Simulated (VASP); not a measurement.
# A VASP study of LaAsRuO (AM05): structure first, properties next, part 2 of 8

Aim: relax LaAsRuO, then compute properties on the relaxed cell. The start is a computed cell from the Materials Project.

VASP 6.6.1; AM05, no spin polarisation; plane waves and PAW (La, As, Ru_pv, O).

Still holding for the runs below: This run has no spin polarisation, although Ru can carry a moment. The k-mesh is coarse for a metal.

So far. Step 2 (Full relaxation (AM05)): It ends with a largest force of 0.009 eV/Å and a pressure of 0.02 GPa.

### Step 3. Second relaxation

A relaxation keeps the plane waves of the cell it began with, so it is repeated from the new cell, on a basis made for it. The mesh changes with the cell too.

File INCAR:

```
SYSTEM = LaAsRuO
PREC = Accurate
ENCUT = 520
EDIFF = 1E-06
NELM = 100
ISMEAR = 0
SIGMA = 0.05
LREAL = .FALSE.
ALGO = Normal
GGA = AM
NBANDS = 44
LASPH = .TRUE.
LORBIT = 11
LWAVE = .FALSE.
LCHARG = .FALSE.
KPAR = 4
IBRION = 2
NSW = 60
ISIF = 3
EDIFFG = -0.01
```

File POSCAR:

```
LaAsRuO
1.0
    4.1216759369      0.0000000000      0.0000000000
    0.0000000000      4.1216759369      0.0000000000
    0.0000000000      0.0000000000      8.8770251456
La As Ru O
2 2 2 2
Direct
    0.0000000000      0.5000000000      0.7902116435
    0.5000000000      0.0000000000      0.2097883565
    0.0000000000      0.5000000000      0.4389705871
    0.5000000000      0.0000000000      0.5610294129
    0.0000000000      0.0000000000      0.0000000000
    0.5000000000      0.5000000000      0.0000000000
    0.0000000000      0.0000000000      0.5000000000
    0.5000000000      0.5000000000      0.5000000000
```

File KPOINTS:

```
Automatic mesh
0
Gamma
5 5 3
0 0 0
```

Potentials, in the order of the species: La, As, Ru_pv and O (PBE family, release 64).

Run with:

```sh
mpirun -np 4 vasp_std
```

Output:

```text
[banner, memory and clock lines left out]
running    4 mpi-ranks, on    1 nodes
 distrk:  each k-point on    1 cores,    4 groups
 distr:  one band on    1 cores,    1 groups

 POSCAR found type information on POSCAR LaAsRuO
 POSCAR found :  4 types and       8 ions
 [... a notice as in an earlier step ...]

 LDA part: xc-table for (Slater+PW92), standard interpolation
 POSCAR, INCAR and KPOINTS ok, starting setup
 FFT: planning ... GRIDC
 FFT: planning ... GRID_SOFT
 FFT: planning ... GRID
 WAVECAR not read
 entering main loop
       N       E                     dE             d eps       ncg     rms          rms(c)
DAV:   1     0.967590859758E+03    0.96759E+03   -0.31183E+04  1160   0.235E+03
DAV:   2     0.147640103406E+03   -0.81995E+03   -0.79301E+03  1192   0.497E+02
DAV:   3    -0.161415238363E+02   -0.16378E+03   -0.15841E+03  1552   0.233E+02
DAV:   4    -0.511543304568E+02   -0.35013E+02   -0.33501E+02  1916   0.772E+01
DAV:   5    -0.555153219033E+02   -0.43610E+01   -0.42536E+01  1912   0.276E+01    0.142E+01
DAV:   6    -0.532065969583E+02    0.23087E+01   -0.90854E+01  1744   0.216E+01    0.136E+01
DAV:   7    -0.515502690780E+02    0.16563E+01   -0.34595E+01  1776   0.273E+01    0.726E+00
DAV:   8    -0.509136698908E+02    0.63660E+00   -0.67324E+00  1968   0.123E+01    0.333E+00
DAV:   9    -0.508539405653E+02    0.59729E-01   -0.83092E-01  1792   0.428E+00    0.107E+00
DAV:  10    -0.508326366125E+02    0.21304E-01   -0.16059E-01  1848   0.239E+00    0.338E-01
DAV:  11    -0.508341310846E+02   -0.14945E-02   -0.22662E-02  1928   0.782E-01    0.237E-01
DAV:  12    -0.508338455946E+02    0.28549E-03   -0.39757E-03  1912   0.364E-01    0.530E-02
DAV:  13    -0.508339040710E+02   -0.58476E-04   -0.45067E-04  1928   0.963E-02    0.313E-02
DAV:  14    -0.508339171446E+02   -0.13074E-04   -0.63184E-05  1936   0.465E-02    0.184E-02
DAV:  15    -0.508339271381E+02   -0.99936E-05   -0.31768E-05  1784   0.294E-02    0.702E-03
DAV:  16    -0.508339280811E+02   -0.94291E-06   -0.85777E-06  1592   0.141E-02
   1 F= -.50833928E+02 E0= -.50827415E+02  d E =-.508339E+02
 curvature:   0.00 expect dE= 0.000E+00 dE for cont linesearch  0.000E+00
 trial: gam= 0.00000 g(F)=  0.260E-03 g(S)=  0.215E-03 ort = 0.000E+00 (trialstep = 0.100E+01)
 search vector abs. value=  0.475E-03
 bond charge predicted
       N       E                     dE             d eps       ncg     rms          rms(c)
DAV:   1    -0.508380859292E+02   -0.41588E-02   -0.75860E-02  1584   0.195E+00    0.529E-01
DAV:   2    -0.508482216454E+02   -0.10136E-01   -0.12124E-01  1736   0.143E+00    0.985E-01
DAV:   3    -0.508343387596E+02    0.13883E-01   -0.64467E-02  1712   0.104E+00    0.907E-02
DAV:   4    -0.508342144542E+02    0.12431E-03   -0.26375E-03  1784   0.281E-01    0.404E-02
DAV:   5    -0.508341933276E+02    0.21127E-04   -0.22204E-04  1856   0.837E-02    0.261E-02
DAV:   6    -0.508341955888E+02   -0.22612E-05   -0.25370E-05  1896   0.270E-02    0.164E-02
DAV:   7    -0.508341968291E+02   -0.12403E-05   -0.65730E-06  1216   0.137E-02    0.387E-03
DAV:   8    -0.508341973774E+02   -0.54830E-06   -0.88003E-07   696   0.117E-02
   2 F= -.50834197E+02 E0= -.50827698E+02  d E =-.269296E-03
[...]
3 F= -.50834202E+02 E0= -.50827705E+02  d E =-.274415E-03
 curvature:  -0.58 expect dE=-0.112E-03 dE for cont linesearch -0.364E-06
 trial: gam= 0.44473 g(F)=  0.127E-04 g(S)=  0.181E-03 ort =-0.173E-04 (trialstep = 0.105E+01)
 search vector abs. value=  0.272E-03
 bond charge predicted
       N       E                     dE             d eps       ncg     rms          rms(c)
DAV:   1    -0.508352246771E+02   -0.10225E-02   -0.42934E-02  1540   0.164E+00    0.252E-01
DAV:   2    -0.508351611252E+02    0.63552E-04   -0.11154E-02  1752   0.585E-01    0.232E-01
DAV:   3    -0.508344029219E+02    0.75820E-03   -0.51355E-03  1744   0.336E-01    0.813E-02
DAV:   4    -0.508342760668E+02    0.12686E-03   -0.51248E-04  1856   0.135E-01    0.208E-02
DAV:   5    -0.508342712854E+02    0.47815E-05   -0.61824E-05  1904   0.414E-02    0.154E-02
DAV:   6    -0.508342699032E+02    0.13821E-05   -0.79476E-06  1264   0.157E-02    0.562E-03
DAV:   7    -0.508342694804E+02    0.42284E-06   -0.74106E-07   684   0.919E-03
   4 F= -.50834269E+02 E0= -.50827829E+02  d E =-.669845E-04
 trial-energy change:   -0.000067  1 .order   -0.000072   -0.000195    0.000052
 step:   0.8078(harm=  0.8290)  dis= 0.00103  next Energy=   -50.834276 (dE=-0.730E-04)
 reached required accuracy - stopping structural energy minimisation
```

Elapsed: 61 s, on 4 MPI ranks of AMD EPYC 9R45, shared host; peak memory 1.2 GiB.

Parts of OUTCAR (step 3):

```text
  LATTYP: Found a simple tetragonal cell.
 ALAT       =     4.1216759369
 C/A-ratio  =     2.1537416530

 Found     12 irreducible k-points:

   ENCUT  =  520.0 eV  38.22 Ry    6.18 a.u.   7.66  7.66 16.51*2*pi/ulx,y,z

   NELECT =      72.0000    total number of electrons

 E-fermi :   7.9051

 k-point     1 :       0.0000    0.0000    0.0000
  band No.  band energies     occupation
    ...
     31       5.9959      2.00000
     32       7.0121      2.00000
     33       7.4185      2.00000
     34       7.5249      2.00000
     35       7.5249      2.00000
     36       8.2630      0.00000
     37       9.3235      0.00000
     38       9.7001      0.00000
     39       9.9344      0.00000
     40       9.9383      0.00000
    ...

 k-point     2 :       0.2000    0.0000    0.0000
  band No.  band energies     occupation
    ...
     30       6.0914      2.00000
     31       6.2872      2.00000
     32       6.8704      2.00000
     33       7.1255      2.00000
     34       7.2756      2.00000
     35       7.9519      0.18595
     36       8.1156      0.00000
     37       8.4866      0.00000
     38       8.9418      0.00000
     39       9.3552      0.00000
    ...

  Total       -0.0206015     -0.0206015      0.0204932      0.0000000      0.0000000      0.0000000
  in kB       -0.2190905     -0.2190905      0.2179394      0.0000000      0.0000000      0.0000000
  external PRESSURE =      -0.0734139 kB  Pullay stress =       0.0000000 kB

  energy-cutoff  :      520.00
  volume of cell :      150.66
      direct lattice vectors                 reciprocal lattice vectors
     4.123317485  0.000000000  0.000000000     0.242523163  0.000000000  0.000000000
     0.000000000  4.123317485  0.000000000     0.000000000  0.242523163  0.000000000
     0.000000000 -0.000000000  8.861182423     0.000000000  0.000000000  0.112851756

 POSITION                                       TOTAL-FORCE (eV/Angst)
 -----------------------------------------------------------------------------------
      0.00000      2.06166      6.99958        -0.000000     -0.000000      0.005407
      2.06166     -0.00000      1.86160         0.000000      0.000000     -0.005407
      0.00000      2.06166      3.89384        -0.000000      0.000000     -0.001582
      2.06166     -0.00000      4.96734         0.000000     -0.000000      0.001582
      0.00000      0.00000      0.00000        -0.000000     -0.000000      0.000000
      2.06166      2.06166      0.00000        -0.000000      0.000000      0.000000
      0.00000      4.12332      4.43059        -0.000000      0.000000      0.000000
      2.06166      2.06166      4.43059        -0.000000     -0.000000      0.000000
 -----------------------------------------------------------------------------------
    total drift:                                0.000000     -0.000000     -0.000000

  FREE ENERGIE OF THE ION-ELECTRON SYSTEM (eV)
  ---------------------------------------------------
  free  energy   TOTEN  =       -50.8342694804 eV

  energy  without entropy=      -50.8213894326  energy(sigma->0) =      -50.82782946

 total charge
# of ion       s       p       d       f       tot
--------------------------------------------------
    1        2.075   5.536   0.968   0.275   8.855
    2        2.075   5.536   0.968   0.275   8.855
    3        1.363   1.191   0.090   0.000   2.644
    4        1.363   1.191   0.090   0.000   2.644
    5        0.376   6.080   6.268   0.000  12.725
    6        0.376   6.080   6.268   0.000  12.725
    7        1.613   3.310   0.000   0.000   4.923
    8        1.613   3.310   0.000   0.000   4.923
--------------------------------------------------
tot         10.855  32.234  14.654   0.551  58.294

[... 5 parts as in an earlier step ...]

[... 7 further parts left out ...]
```

CONTCAR:

```
LaAsRuO
   1.00000000000000
     4.1233174851497250    0.0000000000000000    0.0000000000000000
     0.0000000000000000    4.1233174851497250    0.0000000000000000
     0.0000000000000000   -0.0000000000000000    8.8611824228714688
  La              As              Ru              O
     2     2     2     2
Direct
     0.0000000000000000    0.5000000000000000    0.7899150141294218
     0.5000000000000000    0.0000000000000000    0.2100849858705783
     0.0000000000000000    0.5000000000000000    0.4394266647217189
     0.5000000000000000    0.0000000000000000    0.5605733352782812
     0.0000000000000000    0.0000000000000000    0.0000000000000000
     0.5000000000000000    0.5000000000000000    0.0000000000000000
     0.0000000000000000    1.0000000000000000    0.5000000000000000
     0.5000000000000000    0.5000000000000000    0.5000000000000000
```

Step by step:

| step | energy less that of the first step (eV) | largest force (eV/Å) | pressure (GPa) | volume (Å³) |
| --- | --- | --- | --- | --- |
| 1 | 0.0000 | 0.0449 | -0.09 | 150.80 |
| 2 | -0.0003 | 0.0140 | 0.06 | 150.57 |
| 3 | -0.0003 | 0.0095 | 0.09 | 150.52 |
| 4 | -0.0003 | 0.0054 | -0.01 | 150.66 |

| conventional cell, symmetrised | before | after | change |
| --- | --- | --- | --- |
| a (Å) | 4.122 | 4.123 | +0.0 % |
| b (Å) | 4.122 | 4.123 | +0.0 % |
| c (Å) | 8.877 | 8.861 | -0.2 % |
| volume (Å³/atom) | 18.85 | 18.83 | -0.1 % |

The relaxed structure:

```cif
data_structure
_symmetry_space_group_name_H-M 'P 1'
_symmetry_Int_Tables_number 1
_cell_length_a 4.1233
_cell_length_b 4.1233
_cell_length_c 8.8612
_cell_angle_alpha 90.000
_cell_angle_beta 90.000
_cell_angle_gamma 90.000
_cell_volume 150.66
loop_
_atom_site_label
_atom_site_type_symbol
_atom_site_fract_x
_atom_site_fract_y
_atom_site_fract_z
_atom_site_occupancy
La1 La 0.00000 0.50000 0.78992 1
La2 La 0.50000 0.00000 0.21008 1
As3 As 0.00000 0.50000 0.43943 1
As4 As 0.50000 0.00000 0.56057 1
Ru5 Ru 0.00000 0.00000 0.00000 1
Ru6 Ru 0.50000 0.50000 0.00000 1
O7 O 0.00000 0.00000 0.50000 1
O8 O 0.50000 0.50000 0.50000 1
```

This step gave:

- free energy (TOTEN): -50.8343 eV
- energy at zero smearing: -50.8278 eV
- Fermi energy: 7.905 eV
- pressure: -0.007341 GPa
- SCF cycles over all ionic steps: 37

It ends with a largest force of 0.005 eV/Å and a pressure of -0.01 GPa. The volume moved by only 0.10 %, so the volume is settled.

(Part 2 of 8 ends here.)

[Lines on the potential files, build, host, timing and source positions are cut from VASP's logs without a mark.]

[Logs are printed without paths, hosts, clocks, repeated set-up lines and the standing remarks that a program may print on its own settings, such as how far it seeks lower states.]

[Hosts, paths, dates, database ids (printed as entryN), source tags and the programs' standing remarks are cut or masked in the printed files.]

[A measured line is paired with the nearest computed mode of its activity, which favours agreement.]

[In band tables of VASP the shares of atoms and orbitals are scaled to a sum of 1 inside the atoms' spheres.]
